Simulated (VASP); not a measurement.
# AgB2 (P6/mmm) in VASP: notebook

One crystal, AgB2, is run at these levels: r2SCAN; tasks: single point.

Everything below comes from runs of VASP 6.6.1. Logs are shortened: lines on timing, memory, paths and dates and some standing lists are left out, and cuts for length are marked.

## Step 1: The crystal as given

Symmetry: P6/mmm, No. 191, hexagonal system. Conventional cell: a = 3.000 Å, b = 3.000 Å, c = 3.240 Å, α = 90.00°, β = 90.00°, γ = 120.00°. Around Ag (site symmetry 6/mmm) lie 12 B at 2.37 Å. B (site symmetry -6m2) is surrounded by 3 B at 1.73 Å.

## Step 2: Single point, r2SCAN

The input, INCAR:

```
SYSTEM = AgB2
PREC = Accurate
ENCUT = 520
EDIFF = 1E-6
ISMEAR = 0
SIGMA = 0.05
LREAL = Auto
LASPH = .True.
NELM = 100
ALGO = Normal
ISIF = 2
LWAVE = .False.
LCHARG = .False.
METAGGA = R2SCAN
LMIXTAU = .True.
ADDGRID = .False.
```

The input, KPOINTS:

```
regular mesh
0
Gamma
  6 6 5
  0 0 0
```

The input, POSCAR:

```
AgB2
1.0
    3.0000000000      0.0000000000      0.0000000000
   -1.5000000000      2.5980762114      0.0000000000
    0.0000000000      0.0000000000      3.2400000000
Ag B
1 2
Direct
    0.0000000000      0.0000000000      0.0000000000
    0.6666666667      0.3333333333      0.5000000000
    0.3333333333      0.6666666667      0.5000000000
```

Potentials or basis: VASP PAW PBE potentials, release 64 (Ag, B).

Command:

```bash
> cat potpaw_PBE.64/Ag/POTCAR potpaw_PBE.64/B/POTCAR > POTCAR
> mpirun -np 1 vasp_std > vasp.out
```

OUTCAR:

```text
SYSTEM = AgB2
   PREC = Accurate
   ENCUT = 520
   EDIFF = 1E-6
   ISMEAR = 0
   LREAL = Auto
   LASPH = .True.
   NELM = 100
   ISIF = 2
   METAGGA = R2SCAN

 Found     21 irreducible k-points:

 Following reciprocal coordinates:
            Coordinates               Weight
  0.000000  0.000000  0.000000      1.000000
  0.166667 -0.000000  0.000000      6.000000
  0.333333  0.000000  0.000000      6.000000
  0.500000 -0.000000  0.000000      3.000000
  0.166667  0.166667  0.000000      6.000000
  0.333333  0.166667  0.000000     12.000000
   k-points           NKPTS =     21   k-points in BZ     NKDIM =     21   number of bands    NBANDS=     12
   number of dos      NEDOS =    301   number of ions     NIONS =      3
   total plane-waves  NPLWV =  13824
   dimension x,y,z NGX =    24 NGY =   24 NGZ =   24
   dimension x,y,z NGXF=    48 NGYF=   48 NGZF=   48
   ions per type =               1   2
   NGX,Y,Z   is equivalent  to a cutoff of  13.30, 13.30, 12.31 a.u.
   NGXF,Y,Z  is equivalent  to a cutoff of  26.60, 26.60, 24.63 a.u.
 SYSTEM =  AgB2
   PREC   = accura    normal or accurate (medium, high low for compatibility)
   ISTART =      0    job   : 0-new  1-cont  2-samecut
   ICHARG =      2    charge: 1-file 2-atom 10-const
   ISPIN  =      1    spin polarized calculation?
   LNONCOLLINEAR =      F non collinear calculations
   LSORBIT =      F    spin-orbit coupling
   LASPH  =      T    aspherical Exc in radial PAW
   ENCUT  =  520.0 eV  38.22 Ry    6.18 a.u.   5.58  5.58  6.02*2*pi/ulx,y,z
   NELM   =    100;   NELMIN=  2; NELMDL= -5     # of ELM steps
   EDIFF  = 0.1E-05   stopping-criterion for ELM
   LREAL  =      T    real-space projection
   EDIFFG = 0.1E-04   stopping-criterion for IOM
   NSW    =      0    number of steps for IOM
   IBRION =     -1    ionic relax: 0-MD 1-quasi-New 2-CG
   NFREE  =      0    steps in history (QN), initial steepest desc. (CG)
   ISIF   =      2    stress and relaxation
   ISYM   =      2    0-nonsym 1-usesym 2-fastsym
   POTIM  = 0.5000    time-step for ionic-motion
   TEBEG  =    0.0;   TEEND  =   0.0 temperature during run
   PSTRESS=    0.0 pullay stress
   NELECT =      17.0000    total number of electrons
   NUPDOWN=      -1.0000    fix difference up-down
   EMIN   =  10.00;   EMAX   =-10.00  energy-range for DOS
   EFERMI =   0.00;   METHOD = LEGACY
   ISMEAR =     0;   SIGMA  =   0.05  broadening in eV -4-tet -1-fermi 0-gaus
   EFERMI_NEDOS =   21; number of points for ismear=-14 and -15
   IALGO  =     38    algorithm
   IMIX   =      4    mixing-type and parameters
     AMIX     =   0.40;   BMIX     =  1.00
     AMIX_MAG =   1.60;   BMIX_MAG =  1.00
  volume/ion in A,a.u.               =       8.42        56.81
  Fermi-wavevector in a.u.,A,eV,Ry     =   1.434779  2.711340 28.008838  2.058591
  Thomas-Fermi vector in A             =   2.554150
   LORBIT       =      0    0 simple, 1 ext, 2 COOP (PROOUT), +10 PAW based schemes
   METAGGA = R2SCAN    functional components
   LHFCALC =     F    Hartree Fock is set to
   AEXX    =    0.0000 exact exchange contribution
   IVDW    =     0    specifies the selected vdW correction
   LEPSILON=     F    determine dielectric tensor
   LRPA    =     F    only Hartree local field effects (RPA)
 non-spin polarized calculation
 Gauss-broadening in eV      SIGMA  =   0.05
  energy-cutoff  :      520.00
  volume of cell :       25.25
 maximum number of plane-waves:       697
 NGX is ok and might be reduce to    24
   NGX = 11   NGY = 11   NGZ = 13

 number of electron      16.9999992 magnetization

 Free energy of the ion-electron system (eV)
  ---------------------------------------------------
  ext. energy  EPLUGINS =         0.00000000
  ---------------------------------------------------
  free energy    TOTEN  =       -33.16767525 eV

  energy without entropy =      -33.16422428  energy(sigma->0) =      -33.16594977

 E-fermi :  10.6930     XC(G=0): -14.2500

 val. band max:       10.6688095942   @ k =   0.1667  -0.0000   0.4000
 cond. band min:      10.7046555479   @ k =   0.5000  -0.0000   0.4000
 fundamental gap:      0.0358459537
 Fermi energy:        10.6930293529

 k-point     1 :       0.0000    0.0000    0.0000
  band No.  band energies     occupation
      1      -4.4475      2.00000
      2       3.3004      2.00000
      3       3.7398      2.00000
      4       3.7398      2.00000
      5       5.3676      2.00000
      6       5.3676      2.00000
      7       7.3707      2.00000
      8      11.8031      0.00000
      9      11.8031      0.00000
     10      16.5989      0.00000
     11      16.5989      0.00000
     12      16.7607      0.00000

 k-point     2 :       0.1667   -0.0000    0.0000
  band No.  band energies     occupation
      1      -3.8886      2.00000
      2       3.2820      2.00000
      3       3.5182      2.00000
      4       4.1001      2.00000
      5       4.3371      2.00000
      6       5.2878      2.00000
      7       9.0704      2.00000
      8       9.7231      2.00000
      9      10.2668      2.00000
     10      16.4713      0.00000
     11      17.6961      0.00000
     12      19.1190      0.00000

 k-point     3 :       0.3333    0.0000    0.0000
  band No.  band energies     occupation
      1      -2.3162      2.00000
      2       2.0925      2.00000
      3       3.3727      2.00000
      4       3.5691      2.00000
      5       5.0316      2.00000
      6       5.1319      2.00000
      7       7.5091      2.00000
      8       8.2884      2.00000
      9      11.8095      0.00000
     10      16.7014      0.00000
     11      17.0827      0.00000
     12      17.9665      0.00000

 k-point     4 :       0.5000   -0.0000    0.0000
  band No.  band energies     occupation
      1      -0.3470      2.00000
      2       0.2862      2.00000
      3       3.0480      2.00000
      4       3.2615      2.00000
      5       5.0558      2.00000
      6       5.8760      2.00000
      7       7.1538      2.00000
      8       7.1604      2.00000
      9      13.9059      0.00000
     10      15.2790      0.00000
     11      17.3440      0.00000
     12      17.4425      0.00000

 k-point     5 :       0.1667    0.1667    0.0000
  band No.  band energies     occupation
      1      -2.8178      2.00000
      2       2.6005      2.00000
      3       3.6508      2.00000
      4       3.6546      2.00000
      5       4.6577      2.00000
      6       5.0278      2.00000
      7       8.1068      2.00000
      8       8.2835      2.00000
      9      11.1418      0.00000
     10      17.0199      0.00000
     11      17.8523      0.00000
     12      19.2340      0.00000

 k-point     6 :       0.3333    0.1667    0.0000
  band No.  band energies     occupation
      1      -0.8810      2.00000
      2       1.3389      2.00000
      3       3.0584      2.00000
      4       3.2987      2.00000
      5       4.6637      2.00000
      6       5.5249      2.00000
      7       6.7572      2.00000
      8       7.1420      2.00000
      9      13.8132      0.00000
     10      16.0251      0.00000
     11      17.7618      0.00000
     12      19.2600      0.00000

 [... further k-points ...]
[... 5 lines left out ...]
  --------------------------------------------------------------------------------------
  -------------------------------------------------------------------------------------
  Total        6.6370367      6.6370367     12.0601264      0.0000000      0.0000000      0.0000000
  in kB      421.0819733    421.0819734    765.1459639      0.0000000      0.0000000      0.0000000
  external PRESSURE =     535.7699702 kB  Pullay stress =       0.0000000 kB

 VOLUME and BASIS-vectors are now :
 -----------------------------------------------------------------------------
  energy-cutoff  :      520.00
  volume of cell :       25.25
      direct lattice vectors                 reciprocal lattice vectors
     3.000000000  0.000000000  0.000000000     0.333333333  0.192450090  0.000000000
    -1.500000000  2.598076211  0.000000000     0.000000000  0.384900179  0.000000000
     0.000000000  0.000000000  3.240000000     0.000000000  0.000000000  0.308641975

 POSITION                                       TOTAL-FORCE (eV/Angst)
 -----------------------------------------------------------------------------------
      0.00000      0.00000      0.00000        -0.000000      0.000000      0.000000
      1.50000      0.86603      1.62000         0.000000     -0.000000     -0.000000
     -0.00000      1.73205      1.62000        -0.000000      0.000000      0.000000
 -----------------------------------------------------------------------------------
    total drift:                               -0.000000      0.000000      0.000000

  FREE ENERGIE OF THE ION-ELECTRON SYSTEM (eV)
  ---------------------------------------------------
  free  energy   TOTEN  =       -33.1676752543 eV

  energy  without entropy=      -33.1642242818  energy(sigma->0) =      -33.16594977
```

Run time: 14 s. Hardware: 1 thread of Intel Xeon 6975P-C (Granite Rapids), shared host; peak memory 0.14 GiB.

These settings aren't checked as converged: the numbers below hold their error.

What came out:

- Free energy: -33.1677 eV
- Pressure: 53.6 GPa
- Band gap on the k mesh: none (metal or under the smearing width)

Caveat: the k mesh is coarse (spacing up to 0.40 Å⁻¹), so the values aren't converged; the pressure on the cell as given is tens of GPa; the PAW data sets were made with another functional, which shifts forces and pressure a little.

## Step 3: Single point, r2SCAN

INCAR is that of step 2.

KPOINTS is that of step 2.

The input, POSCAR:

```
AgB2
1.0
    3.0000000000      0.0000000000      0.0000000000
   -1.5000000000      2.5980762114      0.0000000000
    0.0000000000      0.0000000000      3.2400000000
Ag B
1 2
Direct
    0.0172000000      0.0014340000     -0.0107780000
    0.6537670000      0.3220700000      0.4709270000
    0.3421410000      0.7037590000      0.5156140000
```

Potentials or basis: VASP PAW PBE potentials, release 64 (Ag, B).

Command:

```bash
> cat potpaw_PBE.64/Ag/POTCAR potpaw_PBE.64/B/POTCAR > POTCAR
> mpirun -np 1 vasp_std > vasp.out
```

Wall time 45 s (1 thread of Intel Xeon 6975P-C (Granite Rapids), shared host); peak memory 0.15 GiB.

The run converged, but some of its settings lie outside the range that counts as converged, so its numbers aren't taken as properties of the crystal.

Results:

```
Free energy            : -32.9795 eV
Pressure               : 56.9 GPa
Largest force          : 2.263 eV/Å
Band gap on the k mesh : none (metal or under the smearing width)
```

Caveat: the k mesh is coarse (spacing up to 0.40 Å⁻¹), so the values aren't converged; the PAW data sets were made with another functional, which shifts forces and pressure a little.

## Step 4: Single point, r2SCAN

Edit INCAR of step 3 so:

```diff
@@ -3,6 +3,6 @@
 ENCUT = 520
-EDIFF = 1E-6
+EDIFF = 1E-4
 ISMEAR = 0
 SIGMA = 0.05
-LREAL = Auto
+LREAL = .False.
 LASPH = .True.
```

KPOINTS is that of step 3.

The input, POSCAR:

```
AgB2
1.0
    3.0000000000      0.0000000000      0.0000000000
   -1.5000000000      2.5980762114      0.0000000000
    0.0000000000      0.0000000000      3.2400000000
Ag B
1 2
Direct
    0.0000000000      0.0000000000      0.0000000000
    0.6666666667      0.3333333333      0.5000000000
    0.3333333333      0.6666666667      0.5000000000
```

Command:

```bash
> cat potpaw_PBE.64/Ag/POTCAR potpaw_PBE.64/B/POTCAR > POTCAR
> mpirun -np 1 vasp_std > vasp.out
```

Run time: 10 s. Hardware: 1 thread of Intel Xeon 6975P-C (Granite Rapids), shared host; peak memory 0.14 GiB.

These settings aren't checked as converged: the numbers below hold their error.

Results:

```yaml
Free_energy: -33.1666 eV
Pressure: 53.7 GPa
Band_gap_on_the_k_mesh: none (metal or under the smearing width)
```

Caveat: the k mesh is coarse (spacing up to 0.40 Å⁻¹), so the values aren't converged; the pressure on the cell as given is tens of GPa; the PAW data sets were made with another functional, which shifts forces and pressure a little.

## Step 5: Single point, r2SCAN

INCAR is that of step 4.

KPOINTS is that of step 4.

The input, POSCAR:

```
AgB2
1.0
    3.0000000000      0.0000000000      0.0000000000
   -1.5000000000      2.5980762114      0.0000000000
    0.0000000000      0.0000000000      3.2400000000
Ag B
1 2
Direct
    0.0172000000      0.0014340000     -0.0107780000
    0.6537670000      0.3220700000      0.4709270000
    0.3421410000      0.7037590000      0.5156140000
```

Command:

```bash
> cat potpaw_PBE.64/Ag/POTCAR potpaw_PBE.64/B/POTCAR > POTCAR
> mpirun -np 1 vasp_std > vasp.out
```

Run time: 26 s. Hardware: 1 thread of Intel Xeon 6975P-C (Granite Rapids), shared host; peak memory 0.16 GiB.

The run converged, but some of its settings lie outside the range that counts as converged, so its numbers aren't taken as properties of the crystal.

What came out:

```yaml
Free_energy: -32.9785 eV
Pressure: 56.5 GPa
Largest_force: 2.265 eV/Å
Band_gap_on_the_k_mesh: none (metal or under the smearing width)
```

Caveat: the k mesh is coarse (spacing up to 0.40 Å⁻¹), so the values aren't converged; the PAW data sets were made with another functional, which shifts forces and pressure a little.
